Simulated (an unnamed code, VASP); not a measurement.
# CuCl (Nantokite): VASP beside the unnamed code

Aim: how closely do two programs agree when they are given the same cell, functional and k mesh? The cell is taken from a series of runs on this material, whose earlier steps may have relaxed, scaled, displaced or heated it; both programs get it as it stands.

Method: plane waves, with VASP 6.6.1 beside it; LDA, in the unnamed code.

## 1. Starting point

The structure is cubic, space group F-43m (No. 216). The conventional cell has a = 5.232 Å, b = 5.232 Å, c = 5.232 Å, α = 90.00°, β = 90.00°, γ = 90.00°. Cu has 4 Cl at 2.27 Å nearest. Nearest to Cl lie 4 Cu at 2.27 Å. Farther neighbours and most contacts between anions are not listed.

## 2. The unnamed code: zone-centre phonons, LDA, pair 1

The unnamed code runs on its PAW soft_1 files.

Second derivatives magnify differences that forces hide, and they need a tight electronic threshold.

File input.yaml:

```yaml
crystal:
  lattice:
    - [0.0, 2.6158548789, 2.6158548789]
    - [2.6158548789, 0.0, 2.6158548789]
    - [2.6158548789, 2.6158548789, 0.0]
  atoms:
    - { symbol: Cu, position: [0.0, 0.0, 0.0] }
    - { symbol: Cl, position: [0.25, 0.25, 0.25] }
kpoints:
  mp_grid: { grid: [6, 6, 6] }
hamiltonian:
  xc: lda
  pseudopotentials: { kind: paw, paw: { folder: soft_1 }, xc_functional: pbe }
scf:
  occupations: { method: fixed }
output:
  eigenvalues: true
basis:
  ecutwfc: 260.0
phonons:
  method: dfpt
  dielectric: true
  rigid_motions: translations
```

Started as:

```
$ dft run input.yaml --threads 4 --pin off --max-ram 7168MiB --backend cpu --events-out ev --progress --plain --runs-dir out
```

Numbers of over 12 decimals in the logs are rounded to 6 here.

The program printed:

```text
Warning: basis.ecutwfc = 260 eV is below the records' recommended 420 eV, and the density's cutoff is lower with it unless basis.ecutrho_ratio is high enough to keep the records' density cutoff: compare with a run at a higher cutoff
Engine: dft, x86_64-unknown-linux-gnu
Pseudopotentials: kind: paw
Pseudopotential: Cu, paw, valence charge 19, recommended cutoff 420 eV (normal), soft_1/Cu.paw
Pseudopotential: Cl, paw, valence charge 7, recommended cutoff 420 eV (normal), soft_1/Cl.paw
Functional definition: SPW92
  exchange = slater_x
  correlation = pw_c
Crystal: 2 atoms, lattice volume = 35.799 Å³
Basis set: ecut = 260 eV, 331 PW (Γ), exchange–correlation on 40×40×40 points (8 copies of the dense FFT grid, shifted against one another)
Bands: 17, of which v1, the nominal top of the filled ones, is band 13 counted from 1 (12 counted from 0)
Symmetry: 24 space group operations
k-points: 46 of 216 (irreducible under 4 space group operations, time reversal used)
Non-local potential: Cu, projectors of the file, l = 0: 3, l = 1: 2, l = 2: 3, l = 3: 1
Non-local potential: Cl, projectors of the file, l = 0: 2, l = 1: 2, l = 2: 1
PAW form: soft (Blöchl's): semilocal exchange-correlation on the pseudo side does not see the compensation charge
PAW frozen core: Cu, regenerated for the run's functional, and the local potential with it (the file was generated under x = pbe(κ = 0.804, μ = 0.219515), c = pbe(β = 0.066725))
PAW frozen core: Cl, regenerated for the run's functional, and the local potential with it (the file was generated under x = pbe(κ = 0.804, μ = 0.219515), c = pbe(β = 0.066725))
PAW one-centre angular grid: Cu, 590 points (default); XC on 64 Gauss nodes
PAW one-centre angular grid: Cl, 110 points (default); XC on 64 Gauss nodes
Initial density: superposition of atomic densities (chi_scale 0.1, normalization cell, long waves kept (reshape's long-wave potential 0.00 eV rms))
Initial wavefunctions: pseudopotential atomic-orbital guess
Functional: x = slater, c = lda
SCF iter   1: F=—  HF=-7600.439230 eV  |F-HF|=—  |Δ(HF+E_count)|=         —  Δρ=8.25e-2  dr2=2.45e0  ethr=3.10e-3  ⟨swp⟩=4.3  Hψ=3412  notcnv=0  defer=86
preconditioner: auto → none  [insulator: Δε(μ)=1.662 eV  Ē_g=11.815 eV  n_scr=14 (ndim 8)  ℏωp=26.3 eV  f_vac=0.057  ε∞_Penn≈6.0]
SCF iter   2: F=—  HF=-7600.230617 eV  |F-HF|=—  |Δ(HF+E_count)|=   2.09e-1  Δρ=1.11e-1  dr2=2.38e0  ethr=3.10e-3  ⟨swp⟩=3.6  Hψ=2210  notcnv=0  defer=82
SCF iter   3: F=—  HF=-7599.758472 eV  |F-HF|=—  |Δ(HF+E_count)|=   4.72e-1  Δρ=2.09e-2  dr2=1.47e-1  ethr=3.10e-3  ⟨swp⟩=3.1  Hψ=1867  notcnv=0  defer=71
SCF iter   4: F=—  HF=-7599.714970 eV  |F-HF|=—  |Δ(HF+E_count)|=   4.35e-2  Δρ=4.29e-3  dr2=2.80e-3  ethr=5.65e-4  ⟨swp⟩=2.0  Hψ=1248  notcnv=0  defer=86
SCF iter   5: F=—  HF=-7599.713446 eV  |F-HF|=—  |Δ(HF+E_count)|=   1.52e-3  Δρ=2.24e-3  dr2=7.71e-4  ethr=1.08e-5  ⟨swp⟩=2.4  Hψ=1494  notcnv=0  defer=88
SCF iter   6: F=—  HF=-7599.713561 eV  |F-HF|=—  |Δ(HF+E_count)|=   1.15e-4  Δρ=8.53e-4  dr2=2.08e-4  ethr=2.96e-6  ⟨swp⟩=3.0  Hψ=1464  notcnv=0  defer=88
SCF iter   7: F=—  HF=-7599.713522 eV  |F-HF|=—  |Δ(HF+E_count)|=   3.95e-5  Δρ=3.52e-4  dr2=3.43e-5  ethr=7.98e-7  ⟨swp⟩=1.2  Hψ=793  notcnv=0
SCF iter   8: F=—  HF=-7599.713514 eV  |F-HF|=—  |Δ(HF+E_count)|=   7.13e-6  Δρ=4.73e-5  dr2=6.22e-7  ethr=1.32e-7  ⟨swp⟩=2.0  Hψ=988  notcnv=0
SCF iter   9: F=—  HF=-7599.713518 eV  |F-HF|=—  |Δ(HF+E_count)|=   3.90e-6  Δρ=5.24e-6  dr2=6.35e-9  ethr=2.39e-9  ⟨swp⟩=2.0  Hψ=1008  notcnv=0
SCF iter  10: F=-7599.713518 eV  HF=-7599.713518 eV  |F-HF|=1.46e-11  |Δ(HF+E_count)|=  4.60e-10  Δρ=2.57e-7  dr2=2.12e-11  ethr=1.00e-12  ⟨swp⟩=5.4  Hψ=4510  notcnv=0
SCF 1 converged in 10 iterations: F = -7599.713518 eV  dr2 = 2.12e-11
  greatest PAW one-centre occupation: 1.006 electrons in one spin orbital (limit 2), on the Cu atom at site 0 (counted from 0), in its partial waves of l = 0
NSCF: frozen V_eff on 2 k-points
DFPT response loops at Γ: preconditioner auto → none (the input reference at scf.mixing.eps_inf says where Resta's filter doesn't serve); β = 0.50; Broyden in place of MSR1
── the response to a field inside a basis, on 6×6×6 k-points: an SCF that follows is theirs, and a resumed run solves both again ──
Bands: 14, of which v1, the nominal top of the filled ones, is band 13 counted from 1 (12 counted from 0)
k-points: 28 of 216 (irreducible under 6 space group operations, time reversal used)
Initial density: handed on by an earlier stage of this run
Initial wavefunctions: pseudopotential atomic-orbital guess (no wavefunctions were taken with the density)
Eigensolver: Dense (28 Hₖ)
SCF iter   1: F=—  HF=-7600.579772 eV  |F-HF|=—  |Δ(HF+E_count)|=         —  Δρ=8.82e-3  dr2=8.70e-3  ethr=1.00e-1
preconditioner: auto → none  [insulator: Δε(μ)=1.231 eV  Ē_g=8.476 eV  n_scr=14 (ndim 8)  ℏωp=26.3 eV  f_vac=0.098  ε∞_Penn≈10.7]
SCF iter   2: F=—  HF=-7600.583693 eV  |F-HF|=—  |Δ(HF+E_count)|=   3.92e-3  Δρ=3.88e-2  dr2=3.22e-1  ethr=3.34e-5
SCF iter   3: F=—  HF=-7600.577324 eV  |F-HF|=—  |Δ(HF+E_count)|=   6.37e-3  Δρ=2.56e-2  dr2=1.41e-1  ethr=3.34e-5
SCF iter   4: F=—  HF=-7600.532724 eV  |F-HF|=—  |Δ(HF+E_count)|=   4.46e-2  Δρ=8.48e-4  dr2=3.81e-4  ethr=3.34e-5
SCF iter   5: F=—  HF=-7600.532623 eV  |F-HF|=—  |Δ(HF+E_count)|=   1.02e-4  Δρ=5.51e-4  dr2=4.56e-5  ethr=1.46e-6
SCF iter   6: F=—  HF=-7600.532615 eV  |F-HF|=—  |Δ(HF+E_count)|=   7.59e-6  Δρ=5.68e-5  dr2=5.36e-7  ethr=1.75e-7
SCF iter   7: F=-7600.532615 eV  HF=-7600.532615 eV  |F-HF|=2.42e-9  |Δ(HF+E_count)|=   8.61e-8  Δρ=5.91e-6  dr2=6.22e-9  ethr=2.06e-9
SCF 1 converged in 7 iterations: F = -7600.532615 eV  dr2 = 6.22e-9
  greatest PAW one-centre occupation: 1.001 electrons in one spin orbital (limit 2), on the Cu atom at site 0 (counted from 0), in its partial waves of l = 0
DFPT response loops at Γ: mixed as the last ones told, above
WARN: field response: ε∞ stands inside a basis, on 6×6×6 points; the force constants stand on the 6×6×6 k-mesh, whose period is 13.02 times the interband length at k = (0.0000, 0.0000, 0.0000), direct gap 0.782 eV, under 14: take them and everything formed from them as unconverged, and compare with a denser kpoints.mp_grid
SCF converged after 10 iterations
Free energy (F): -7599.713518 eV
Harris-Foulkes:  -7599.713518 eV  (|F-HF|=1.46e-11)
Internal energy: -7599.713518 eV  (E = F + TS)
E sigma→0 (E₀):  -7599.713518 eV
Fermi energy:    8.073325 eV
--- Per-component energies (eV) ---
  E_band       = -505.607509
  E_kinetic    = 414.863094
  E_local      = -6173.622467  (includes V_loc(G=0)·N_el)
  E_nonlocal   = 964.211286
  E_hartree    = 2647.304659
  E_xc         = -172.871930
  E_vxc        = -202.394900  (∫ρ·V_xc dr)
  E_paw        = -2399.684961  (= ΣΔE_a)
  E_vpaw       = -803.233368  (= ΣTr[D̂ρ^β])
  E_aug_tail   = -0.040042  (compensation charges beyond the density's cutoff)
  E_ewald      = -2880.513309
  E_core_change = 0.640153  (= ΣΔE_core)
  E_smearing   = -0.000000  (= −TS)
  E_closure    = -0.000000  (closes the sum)
  Σ components = -7599.713518   (vs F -7599.713518, Δ=0.00e0)
--- Band table (eV; the first three rows and the last of 46) ---
  k-point 0: bands = [... 9 lower, 6.1513, 8.0733, 8.0733, 8.0733, 8.8550, 14.9005, 14.9005, 14.9005]
  k-point 1: bands = [... 9 lower, 6.1457, 7.3961, 7.9098, 7.9098, 9.9511, 14.4265, 15.2593, 15.2593]
  k-point 2: bands = [... 9 lower, 6.1643, 6.6372, 7.5598, 7.5598, 11.0250, 14.6116, 15.4565, 15.4565]
  k-point 45: bands = [... 9 lower, 6.1403, 6.3738, 6.7230, 7.0947, 13.3158, 13.4204, 15.2517, 17.0037]
--- Phonons (Γ-DFPT): 2 representative perturbations + reference, on 46 of 216 k-points (Σ response iterations 8) ---
  k mesh reduced under 4 symmetry operations, with k and −k counted as one. Each operation leaves every solved perturbation unchanged. A smaller set is not considered because the run solves the response to a homogeneous field
  ASR residual: 2.260e-4 → 0.000e0 eV/Å²; symmetrization residual: 3.419e-6 eV/Å²
  ASR residual per site (eV/Å²): 2.26e-4 8.43e-5
  Γ frequencies (cm⁻¹): 0.00 0.00 0.00 178.76 178.76 178.76
  ε∞ (high-frequency dielectric tensor):
        5.555877     0.000000     0.000000
        0.000000     5.555877    -0.000000
        0.000000    -0.000000     5.555877
  ε⁰ (static dielectric tensor: ions relaxed, cell fixed):
        7.631575     0.000000    -0.000000
        0.000000     7.631575     0.000000
       -0.000000     0.000000     7.631575
  ε⁰ − ε∞ (ionic part):
        2.075698     0.000000    -0.000000
        0.000000     2.075698     0.000000
       -0.000000     0.000000     2.075698
  softest optical mode at Γ: 178.76 cm⁻¹; the repairs (sum rule, projections) moved no ω² at Γ by more than (1.06 cm⁻¹)²
  Born effective charges Z* (e; rows j = field, columns β = displacement):
    site 0:
         1.04793    0.00000   -0.00000
        -0.00000    1.04793    0.00000
        -0.00000    0.00000    1.04793
    site 1:
        -1.04793   -0.00000    0.00000
         0.00000   -1.04793   -0.00000
         0.00000   -0.00000   -1.04793
  Z* charge neutrality: 1.334e-3 e pre-enforcement
  solved inside a basis spanned on kpoints, on 6×6×6 k-points, its susceptibility summed on 10×10×10: ε∞ is read to err by 2.3e-2, Z* by 4.5e-2 e (field_mesh: kpoints solves on kpoints); Z* is corrected for what the basis lacks
  optical modes at Γ without the LO–TO term, one row a degenerate level:
      ω (cm⁻¹)  modes    IR ((D/Å)²/amu)
        178.76      3             3.3401
  optical modes at Γ + LO–TO along q̂ = [1.0000, 0.0000, 0.0000]:
      ω (cm⁻¹)  modes    IR ((D/Å)²/amu)
        178.76      2             2.2267
        209.51      1             1.1134
  optical modes at Γ + LO–TO along q̂ = [0.0000, 1.0000, 0.0000]:
      ω (cm⁻¹)  modes    IR ((D/Å)²/amu)
        178.76      2             2.2267
        209.51      1             1.1134
  optical modes at Γ + LO–TO along q̂ = [0.0000, 0.0000, 1.0000]:
      ω (cm⁻¹)  modes    IR ((D/Å)²/amu)
        178.76      2             2.2267
        209.51      1             1.1134
```

The job ended after 30 s (4 threads of Intel Xeon at 2.50GHz (Skylake/Cascade Lake), shared host; peak memory 0.54 GiB).

In the SCF lines HF is the Harris–Foulkes energy and dr2 the Hartree energy of the density residual, in eV; the loop may stop once dr2 is under the threshold and the program's other checks hold. Hψ counts applications of the Hamiltonian.

[end of part 1 of 3]

[Lines on the potential files, build, host, timing and source positions are cut from VASP's logs without a mark.]

[Logs are printed without paths, hosts, clocks, repeated set-up lines and the standing remarks that a program may print on its own settings, such as how far it seeks lower states.]

[Hosts, paths, dates, database ids (printed as entryN), source tags and the programs' standing remarks are cut or masked in the printed files.]

[VASP runs that did not converge can be left out without a line of their own.]
